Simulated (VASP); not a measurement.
# LiNbO3 (P1) in VASP: notebook

Runs on LiNbO3. Level: PBE. Tasks: single point.

Everything below comes from runs of VASP 6.6.1. Logs are shortened: lines on timing, memory, paths and dates and some standing lists are left out, and cuts for length are marked.

### 1 The cell of the first run

The typed cell holds 20 atoms: a = 5.190 Å, b = 5.190 Å, c = 10.067 Å, α = 71.21°, β = 71.21°, γ = 60.00°.

### 2 Single point, PBE (the part above a cut slid along it)

Input file INCAR:

```
SYSTEM = LiNbO3
PREC = Accurate ; ENCUT = 520
EDIFF = 1E-7 ; ISMEAR = 0
SIGMA = 0.05 ; LREAL = Auto
LASPH = .TRUE. ; NELM = 100
ALGO = Normal ; ISIF = 2
LWAVE = .FALSE. ; LCHARG = .FALSE.
GGA = PE ; NBANDS = 84
LUSENCCL = .FALSE.
```

Input file KPOINTS:

```
regular mesh
0
G
  5 5 3
  0 0 0
```

Input file POSCAR:

```
LiNbO3
1.0
   -5.1896854048      0.0000000000      0.0000000000
   -2.5948427024     -4.4943993982      0.0000000000
   -3.2432938937     -1.8725166026      9.3443622691
Li Nb O
4 4 12
Direct
    0.3071443864      0.3071443864      0.6247434520
    0.8487943864      0.8487943864      0.1247434520
    0.0779693864      0.0779693864      0.3747434520
    0.5363193864      0.5363193864      0.8747434520
    0.4828854876      0.4828854876      0.2029310642
    0.9412354876      0.9412354876      0.7029310642
    0.1704104876      0.1704104876      0.9529310642
    0.7120604876      0.7120604876      0.4529310642
    0.1967568328      0.5598563106      0.7971101613
    0.7384068328      0.1015063106      0.2971101613
   -0.0506211339      0.1967568328      0.7971101613
    0.4910288661      0.7384068328      0.2971101613
    0.5598563106     -0.0506211339      0.7971101613
    0.1015063106      0.4910288661      0.2971101613
    0.5092318328      0.2618538661      0.0471101613
   -0.0324181672      0.7202038661      0.5471101613
    0.2618538661      0.8723313106      0.0471101613
    0.7202038661      0.3306813106      0.5471101613
    0.8723313106      0.5092318328      0.0471101613
    0.3306813106     -0.0324181672      0.5471101613
```

Potentials or basis: VASP PAW PBE potentials, release 64 (Li_sv, Nb_sv, O).

Command:

```
$ cat potpaw_PBE.64/Li_sv/POTCAR potpaw_PBE.64/Nb_sv/POTCAR potpaw_PBE.64/O/POTCAR > POTCAR
$ mpirun -np 1 vasp_std > vasp.out
```

OUTCAR:

```text
SYSTEM = LiNbO3
   PREC = Accurate
   ENCUT = 520
   EDIFF = 1E-7
   ISMEAR = 0
   LREAL = Auto
   LASPH = .TRUE.
   NELM = 100
   ISIF = 2
   GGA = PE

 ion  position               nearest neighbor table
   1  0.307  0.307  0.625-  20 2.08  16 2.08  18 2.08  11 2.27  13 2.27   9 2.27
   2  0.849  0.849  0.125-  19 2.08  15 2.08  17 2.08  12 2.27  14 2.27  10 2.27   7 2.76
   3  0.078  0.078  0.375-  10 2.08  12 2.08  14 2.08  16 2.27  18 2.27  20 2.27
   4  0.536  0.536  0.875-  15 1.87   9 2.08  11 2.08  13 2.08
   5  0.483  0.483  0.203-  14 1.88  10 1.88  12 1.88  15 2.16  17 2.16  19 2.16
   6  0.941  0.941  0.703-  13 1.88   9 1.88  11 1.88  16 2.16  18 2.16  20 2.16
   7  0.170  0.170  0.953-  17 1.46  19 1.95  11 2.16  13 2.16   9 2.16   2 2.76
   8  0.712  0.712  0.453-  18 1.88  20 1.88  16 1.88  12 2.16  14 2.16  10 2.16
   9  0.197  0.560  0.797-   6 1.88   4 2.08   7 2.16   1 2.27
  10  0.738  0.102  0.297-   5 1.88   3 2.08   8 2.16   2 2.27
  11  0.949  0.197  0.797-   6 1.88   4 2.08   7 2.16   1 2.27
  12  0.491  0.738  0.297-   5 1.88   3 2.08   8 2.16   2 2.27
  13  0.560  0.949  0.797-   6 1.88   4 2.08   7 2.16   1 2.27
  14  0.102  0.491  0.297-   5 1.88   3 2.08   8 2.16   2 2.27
  15  0.509  0.262  0.047-   4 1.87   2 2.08   5 2.16
  16  0.968  0.720  0.547-   8 1.88   1 2.08   6 2.16   3 2.27
  17  0.262  0.872  0.047-   7 1.46   2 2.08   5 2.16
  18  0.720  0.331  0.547-   8 1.88   1 2.08   6 2.16   3 2.27
  19  0.872  0.509  0.047-   7 1.95   2 2.08   5 2.16
  20  0.331  0.968  0.547-   8 1.88   1 2.08   6 2.16   3 2.27

  LATTYP: Found a base centered monoclinic cell.
 ALAT       =     8.9887987964
 B/A-ratio  =     0.5773502692
 C/A-ratio  =     1.1199377665
 COS(beta)  =    -0.3720147188

  Lattice vectors:

 A1 = (   5.1896854048,   0.0000000000,   0.0000000000)
 A2 = (   2.5948427024,   4.4943993982,   0.0000000000)
 A3 = (  -3.2432938937,  -1.8725166026,   9.3443622691)

Analysis of symmetry for initial positions (statically):
=====================================================================
 Subroutine PRICEL returns:
 Original cell was already a primitive cell.

 Routine SETGRP: Setting up the symmetry group for a
 base centered monoclinic supercell.

 Subroutine GETGRP returns: Found  1 space group operations
 (whereof  1 operations were pure point group operations)
 out of a pool of  4 trial point group operations.

The static configuration has the point symmetry C_1 .

Analysis of symmetry for dynamics (positions and initial velocities):
=====================================================================
 Subroutine PRICEL returns:
 Original cell was already a primitive cell.

 Routine SETGRP: Setting up the symmetry group for a
 base centered monoclinic supercell.

 Subroutine GETGRP returns: Found  1 space group operations
 (whereof  1 operations were pure point group operations)
 out of a pool of  4 trial point group operations.

The dynamic configuration has the point symmetry C_1 .

 Subroutine INISYM returns: Found  1 space group operations
 (whereof  1 operations are pure point group operations),
 and found     1 'primitive' translations

----------------------------------------------------------------------------------------

                                     Primitive cell

  volume of cell :     217.9528

  direct lattice vectors                    reciprocal lattice vectors
    -5.189685405  0.000000000  0.000000000    -0.192689907  0.111249570 -0.044586599
    -2.594842702 -4.494399398  0.000000000    -0.000000000 -0.222499140 -0.044586599
    -3.243293894 -1.872516603  9.344362269     0.000000000  0.000000000  0.107016399

  length of vectors
     5.189685405  5.189685405 10.066895247     0.226922524  0.226922524  0.107016399

  position of ions in fractional coordinates (direct lattice)
     0.307144386  0.307144386  0.624743452
     0.848794386  0.848794386  0.124743452
     0.077969386  0.077969386  0.374743452
     0.536319386  0.536319386  0.874743452
     0.482885488  0.482885488  0.202931064
     0.941235488  0.941235488  0.702931064
[... 12 lines left out ...]
     0.872331311  0.509231833  0.047110161
     0.330681311  0.967581833  0.547110161

  ion indices of the primitive-cell ions
   primitive index   ion index
                 1           1
                 2           2
                 3           3
                 4           4
                 5           5
                 6           6
[... 12 lines left out ...]
                19          19
                20          20

----------------------------------------------------------------------------------------

 KPOINTS: regular mesh

Automatic generation of k-mesh.
 Grid dimensions read from file:
 generate k-points for:    5    5    3

 Generating k-lattice:

  Cartesian coordinates                     Fractional coordinates (reciprocal lattice)
    -0.038537981  0.022249914 -0.008917320     0.200000000  0.000000000  0.000000000
    -0.000000000 -0.044499828 -0.008917320     0.000000000  0.200000000  0.000000000
     0.000000000  0.000000000  0.035672133     0.000000000  0.000000000  0.333333333

  Length of vectors
     0.045384505  0.045384505  0.035672133

  Shift w.r.t. Gamma in fractional coordinates (k-lattice)
     0.000000000  0.000000000  0.000000000

 Subroutine IBZKPT returns following result:
 ===========================================

 Found     38 irreducible k-points:

 Following reciprocal coordinates:
            Coordinates               Weight
  0.000000  0.000000  0.000000      1.000000
  0.200000  0.000000  0.000000      2.000000
  0.000000 -0.200000  0.000000      2.000000
  0.400000  0.000000  0.000000      2.000000
  0.000000 -0.400000  0.000000      2.000000
  0.200000  0.200000  0.000000      2.000000
[... 16 lines left out ...]
  0.200000  0.200000  0.333333      2.000000
  0.400000  0.200000  0.333333      2.000000
 [... further k-points ...]
   k-points           NKPTS =     38   k-points in BZ     NKDIM =     38   number of bands    NBANDS=     84
   number of dos      NEDOS =    301   number of ions     NIONS =     20
   total plane-waves  NPLWV = 128000
   dimension x,y,z NGX =    40 NGY =   40 NGZ =   80
   dimension x,y,z NGXF=    80 NGYF=   80 NGZF=  160
   ions per type =               4   4  12
   NGX,Y,Z   is equivalent  to a cutoff of  12.81, 12.81, 13.21 a.u.
   NGXF,Y,Z  is equivalent  to a cutoff of  25.63, 25.63, 26.42 a.u.
 SYSTEM =  LiNbO3
   PREC   = accura    normal or accurate (medium, high low for compatibility)
   ISTART =      0    job   : 0-new  1-cont  2-samecut
   ICHARG =      2    charge: 1-file 2-atom 10-const
   ISPIN  =      1    spin polarized calculation?
   LNONCOLLINEAR =      F non collinear calculations
   LSORBIT =      F    spin-orbit coupling
   LASPH  =      T    aspherical Exc in radial PAW
   ENCUT  =  520.0 eV  38.22 Ry    6.18 a.u.   9.65  9.65 18.72*2*pi/ulx,y,z
   NELM   =    100;   NELMIN=  2; NELMDL= -5     # of ELM steps
   EDIFF  = 0.1E-06   stopping-criterion for ELM
   LREAL  =      T    real-space projection
   EDIFFG = 0.1E-05   stopping-criterion for IOM
   NSW    =      0    number of steps for IOM
   IBRION =     -1    ionic relax: 0-MD 1-quasi-New 2-CG
   NFREE  =      0    steps in history (QN), initial steepest desc. (CG)
   ISIF   =      2    stress and relaxation
   ISYM   =      2    0-nonsym 1-usesym 2-fastsym
   POTIM  = 0.5000    time-step for ionic-motion
   TEBEG  =    0.0;   TEEND  =   0.0 temperature during run
   PSTRESS=    0.0 pullay stress
   NELECT =     136.0000    total number of electrons
   NUPDOWN=      -1.0000    fix difference up-down
   EMIN   =  10.00;   EMAX   =-10.00  energy-range for DOS
   EFERMI =   0.00;   METHOD = LEGACY
   ISMEAR =     0;   SIGMA  =   0.05  broadening in eV -4-tet -1-fermi 0-gaus
   EFERMI_NEDOS =   21; number of points for ismear=-14 and -15
   IALGO  =     38    algorithm
   IMIX   =      4    mixing-type and parameters
     AMIX     =   0.40;   BMIX     =  1.00
     AMIX_MAG =   1.60;   BMIX_MAG =  1.00
  volume/ion in A,a.u.               =      10.90        73.54
  Fermi-wavevector in a.u.,A,eV,Ry     =   1.398944  2.643621 26.627206  1.957044
  Thomas-Fermi vector in A             =   2.522052
   LORBIT       =      0    0 simple, 1 ext, 2 COOP (PROOUT), +10 PAW based schemes
   GGA     = PE    functional components
   LHFCALC =     F    Hartree Fock is set to
   AEXX    =    0.0000 exact exchange contribution
   IVDW    =     0    specifies the selected vdW correction
   LEPSILON=     F    determine dielectric tensor
   LRPA    =     F    only Hartree local field effects (RPA)
 non-spin polarized calculation
 Gauss-broadening in eV      SIGMA  =   0.05
  energy-cutoff  :      520.00
  volume of cell :      217.95
 maximum number of plane-waves:      5898
   NGX = 19   NGY = 19   NGZ = 37

 number of electron     135.9999986 magnetization

 Free energy of the ion-electron system (eV)
  ---------------------------------------------------
  ext. energy  EPLUGINS =         0.00000000
  ---------------------------------------------------
  free energy    TOTEN  =      -154.01279099 eV

  energy without entropy =     -154.01279099  energy(sigma->0) =     -154.01279099

 E-fermi :   4.6670     XC(G=0): -10.6521

 val. band max:        4.2854605370   @ k =   0.0000   0.0000   0.0000
 cond. band min:       6.4559853056   @ k =  -0.2000   0.4000   0.3333
 fundamental gap:      2.1705247686
 Fermi energy:         4.6669565842

 k-point     1 :       0.0000    0.0000    0.0000
  band No.  band energies     occupation
      1     -51.2916      2.00000
      2     -50.8987      2.00000
      3     -50.8504      2.00000
      4     -50.7534      2.00000
      5     -39.6411      2.00000
      6     -39.3090      2.00000
[... 72 lines left out ...]
     79       9.0479      0.00000
     80       9.1627      0.00000

 k-point     2 :       0.2000    0.0000    0.0000
  band No.  band energies     occupation
      1     -51.2915      2.00000
      2     -50.8986      2.00000
      3     -50.8504      2.00000
      4     -50.7535      2.00000
      5     -39.6412      2.00000
      6     -39.3090      2.00000
[... 72 lines left out ...]
     79       9.0049      0.00000
     80       9.1995      0.00000
[... 1741 lines left out ...]
     79       8.9891      0.00000
     80       9.2856      0.00000

 k-point    24 :       0.4000    0.2000    0.3333
  band No.  band energies     occupation
      1     -51.2915      2.00000
      2     -50.8985      2.00000
      3     -50.8504      2.00000
      4     -50.7535      2.00000
      5     -39.6412      2.00000
      6     -39.3091      2.00000
[... 72 lines left out ...]
     79       8.9439      0.00000
     80       9.2966      0.00000

 [... further k-points ...]

 [bands above 80 left out]

------------------------ aborting loop because EDIFF is reached ----------------------------------------

  FORCE on cell =-STRESS in cart. coord.  units (eV):
  Direction    XX          YY          ZZ          XY          YZ          ZX
  --------------------------------------------------------------------------------------
  -------------------------------------------------------------------------------------
  Total       -3.1129870     23.8134694     16.9315363     -0.3137013     24.6707225      5.3066784
  in kB      -22.8836620    175.0535381    124.4642385     -2.3060278    181.3552315     39.0095541
  external PRESSURE =      92.2113716 kB  Pullay stress =       0.0000000 kB

 VOLUME and BASIS-vectors are now :
 -----------------------------------------------------------------------------
  energy-cutoff  :      520.00
  volume of cell :      217.95
      direct lattice vectors                 reciprocal lattice vectors
    -5.189685405  0.000000000  0.000000000    -0.192689907  0.111249570 -0.044586599
    -2.594842702 -4.494399398  0.000000000    -0.000000000 -0.222499140 -0.044586599
    -3.243293894 -1.872516603  9.344362269     0.000000000  0.000000000  0.107016399

 POSITION                                       TOTAL-FORCE (eV/Angst)
 -----------------------------------------------------------------------------------
     -4.41720     -2.55027      5.83783        -0.040046     -0.047097     -0.015756
     -7.01204     -4.04841      1.16565         1.243995      0.221564      0.546219
     -1.82236     -1.05214      3.50174        -0.031605     -0.030156     -0.014407
     -7.01204     -4.04841      8.17392         0.005163      0.239220     -0.470801
     -4.41720     -2.55027      1.89626        -0.342494      3.363390      0.093497
     -9.60689     -5.54654      6.56844        -0.269308      1.018872     -0.111183
[... 12 lines left out ...]
     -6.00129     -2.37691      0.44021         0.610393      0.643410      0.826687
     -6.00129     -5.37317      5.11240         0.009771     -0.053605      0.031241
 -----------------------------------------------------------------------------------
    total drift:                                0.000511      0.004272      0.026965

  FREE ENERGIE OF THE ION-ELECTRON SYSTEM (eV)
  ---------------------------------------------------
  free  energy   TOTEN  =      -154.0127909903 eV

  energy  without entropy=     -154.0127909903  energy(sigma->0) =     -154.01279099
```

Run time: 14 min. Hardware: 1 × NVIDIA H100 80GB with 1 thread of Intel Xeon Platinum 8481C at 2.70GHz (Sapphire Rapids), shared host; peak memory 1.6 GiB.

Results:

```yaml
Free_energy: -154.0128 eV
Largest_force: 29.566 eV/Å
Band_gap_on_the_k_mesh: 2.17 eV (least direct gap 2.20 eV)
```

Forces in eV/Å, atoms in the order of the input:
```
Li   -0.040  -0.047  -0.016
Li    1.244   0.222   0.546
Li   -0.032  -0.030  -0.014
Li    0.005   0.239  -0.471
Nb   -0.342   3.363   0.093
Nb   -0.269   1.019  -0.111
Nb   -0.714 -23.766 -17.572
Nb    0.083  -0.034  -0.150
O    -0.745  -1.078  -1.450
O    -0.157   0.043   0.193
O    -0.869  -0.106   0.900
O     0.006  -0.284   0.019
O     0.237  -0.291   0.375
O     0.113  -0.400  -0.009
O     0.120   0.124   0.238
O    -0.025  -0.057   0.107
O     0.803  20.475  16.419
O    -0.039   0.019   0.045
O     0.610   0.643   0.827
O     0.010  -0.054   0.031
```

Caveat: the cell differs from its parent crystal (the part above a cut slid along it); the cutoff is under 1.25 times the usual one of these potentials, so pressure, stress and relaxed cells hold a basis-set (Pulay) error; atoms lie so close that the PAW spheres overlap strongly, which falsifies energies and pressures; forces of over 1 eV/Å act on the atoms, so gaps and moduli don't describe the material at rest. A k mesh can miss the band edges.

### 3 Single point, PBE (the part above a cut slid along it)

Input file INCAR:

```
SYSTEM = LiNbO3
ALGO = Normal
EDIFF = 1E-6
ENCUT = 520
GGA = PE
ISIF = 2
ISMEAR = 0
LASPH = .TRUE.
LCHARG = .FALSE.
LREAL = Auto
LUSENCCL = .FALSE.
LWAVE = .FALSE.
NBANDS = 84
NELM = 80
PREC = Accurate
SIGMA = 0.05
```

Input file KPOINTS:

```
k-points
0
G
  5 5 3
  0 0 0
```

Input file POSCAR:

```
LiNbO3
1.0
   -5.1896854048      0.0000000000      0.0000000000
   -2.5948427024     -4.4943993982      0.0000000000
   -4.5409747292     -2.6217329823      9.3443622691
Li Nb O
4 4 12
Direct
    0.2029996530      0.2029996530      0.6247434520
    0.8279996530      0.8279996530      0.1247434520
    0.0154996530      0.0154996530      0.3747434520
    0.3904996530      0.3904996530      0.8747434520
    0.4490568792      0.4490568792      0.2029310642
    0.8240568792      0.8240568792      0.7029310642
    0.0115568792      0.0115568792      0.9529310642
    0.6365568792      0.6365568792      0.4529310642
    0.0638785689      0.4269780467      0.7971101613
    0.6888785689      0.0519780467      0.2971101613
   -0.1834993978      0.0638785689      0.7971101613
    0.4415006022      0.6888785689      0.2971101613
    0.4269780467     -0.1834993978      0.7971101613
    0.0519780467      0.4415006022      0.2971101613
    0.5013785689      0.2540006022      0.0471101613
   -0.1236214311      0.6290006022      0.5471101613
    0.2540006022      0.8644780467      0.0471101613
    0.6290006022      0.2394780467      0.5471101613
    0.8644780467      0.5013785689      0.0471101613
    0.2394780467     -0.1236214311      0.5471101613
```

Potentials or basis: VASP PAW PBE potentials, release 64 (Li_sv, Nb_sv, O).

Command:

```
$ cat potpaw_PBE.64/Li_sv/POTCAR potpaw_PBE.64/Nb_sv/POTCAR potpaw_PBE.64/O/POTCAR > POTCAR
$ mpirun -np 1 vasp_std > vasp.out
```

It took 13 min on 1 × NVIDIA H100 80GB with 1 thread of Intel Xeon Platinum 8481C at 2.70GHz (Sapphire Rapids), shared host; peak memory 1.6 GiB.

Results (log left out):

| Item | Value |
| --- | --- |
| Free energy | -151.4726 eV |
| Largest force | 16.174 eV/Å |
| Band gap on the k mesh | 0.94 eV (least direct gap 0.97 eV) |

Forces in eV/Å, atoms in the order of the input:
```
Li    0.034   0.005  -0.101
Li    3.795   2.084   8.758
Li   -0.012  -0.027  -0.195
Li    0.043   0.012   0.127
Nb   -2.132   2.031  -1.109
Nb   -0.271  -0.231  -0.514
Nb    4.977  -7.120 -13.643
Nb    0.014   0.011  -0.736
O     0.171   1.477   0.443
O     0.049   0.371   0.369
O     0.143   0.386  -0.344
O    -0.168  -0.355   0.281
O     0.933  -0.342   0.411
O     0.447  -0.512   0.223
O    -3.117   2.046  -0.364
O    -0.123  -0.089   0.238
O    -4.694   1.569   4.862
O     0.031   0.233   0.349
O    -0.304  -1.452   0.619
O     0.182  -0.096   0.326
```

Levels at points of the mesh, in eV from the valence-band top:
```
           k point  band 66  band 67  band 68  band 69  band 70  band 71
(0.00, 0.00, 0.00)    -0.83    -0.70    -0.04     1.11     1.89     2.15
```

Caveat: the cell differs from its parent crystal (the part above a cut slid along it); the cutoff is under 1.25 times the usual one of these potentials, so pressure, stress and relaxed cells hold a basis-set (Pulay) error; atoms lie so close that the PAW spheres overlap strongly, which falsifies energies and pressures; forces of over 1 eV/Å act on the atoms, so gaps and moduli don't describe the material at rest. A k mesh can miss the band edges.
